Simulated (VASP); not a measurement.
## Mo7Ir8 (a cell with a defect): single point with PBE

Crystal: Mo7Ir8 (a cell with a defect).

```
Ir Mo
1.0
     8.95652    0.00000    0.00000
     0.00000    5.56522    0.00000
     0.00000    0.00000    4.85743
Ir Mo
8 7
Direct
  0.12542 0.24379 0.67250
  0.38512 0.24729 0.31882
  0.12542 0.74720 0.67896
  0.37082 0.75064 0.32564
  0.62542 0.25747 0.72406
  0.86573 0.24729 0.31882
  0.62542 0.77148 0.65350
  0.88003 0.75065 0.32564
  0.12542 0.99791 0.17685
  0.37625 0.99538 0.84258
  0.12542 0.49176 0.18113
  0.37090 0.49316 0.83226
  0.87459 0.99538 0.84258
  0.62543 0.61868 0.13788
  0.87994 0.49316 0.83226
```

- Program: VASP 6.6.1
- Task: single point
- Functional: PBE
- Potentials or basis: VASP PAW PBE potentials, release 64 (Ir, Mo_sv)
- Cutoff: 520 eV
- k mesh: 2 × 3 × 3
- Occupations: gaussian, width 0.1 eV
- Spin: no spin polarisation
- Dipole correction: no
- Further INCAR settings: LREAL = Auto; ALGO = Fast; EDIFF = 1e-06; NBANDS = 98

| Property | Result |
| --- | --- |
| Pressure | -7.1 GPa |
| Largest force | 1.692 eV/Å |
| Band gap on the k mesh | none (metal or under the smearing width) |

Forces in eV/Å, atoms in the order of the input:
```
Ir   0.000  0.054 -0.018
Ir  -0.028  0.101 -0.012
Ir   0.000  0.101 -0.048
Ir   0.160  0.141 -0.021
Ir   0.000  0.232 -0.549
Ir   0.028  0.101 -0.012
Ir   0.000  0.445  0.456
Ir  -0.160  0.141 -0.021
Mo   0.000  0.075 -0.057
Mo   0.098  0.068  0.055
Mo   0.000  0.055 -0.003
Mo  -0.029  0.043 -0.056
Mo  -0.098  0.068  0.055
Mo   0.000 -1.668  0.286
Mo   0.029  0.043 -0.056
```

Stress tensor (GPa, compression positive):
```
-8.61  0.00  0.00
 0.00 -6.68  0.61
 0.00  0.61 -5.87
```

Levels at points of the mesh, in eV from the Fermi level:
```csv
k point,band 82,band 83,band 84,band 85,band 86,band 87,band 88,band 89
"(0.00, 0.00, 0.00)",-0.54,-0.47,-0.32,0.03,0.07,0.47,0.52,0.88
"(0.50, 0.00, 0.00)",-0.45,-0.33,-0.26,-0.10,-0.06,0.33,0.47,0.93
```

Run time: 11 min on 1 thread of Intel(R) Xeon(R) 6975P-C (Granite Rapids), on a shared host, peak memory 0.41 GiB.

Caveat: the k mesh is coarse (spacing up to 0.43 Å⁻¹), so the values aren't converged. Spin-orbit coupling is left out, which matters for the levels of Ir.
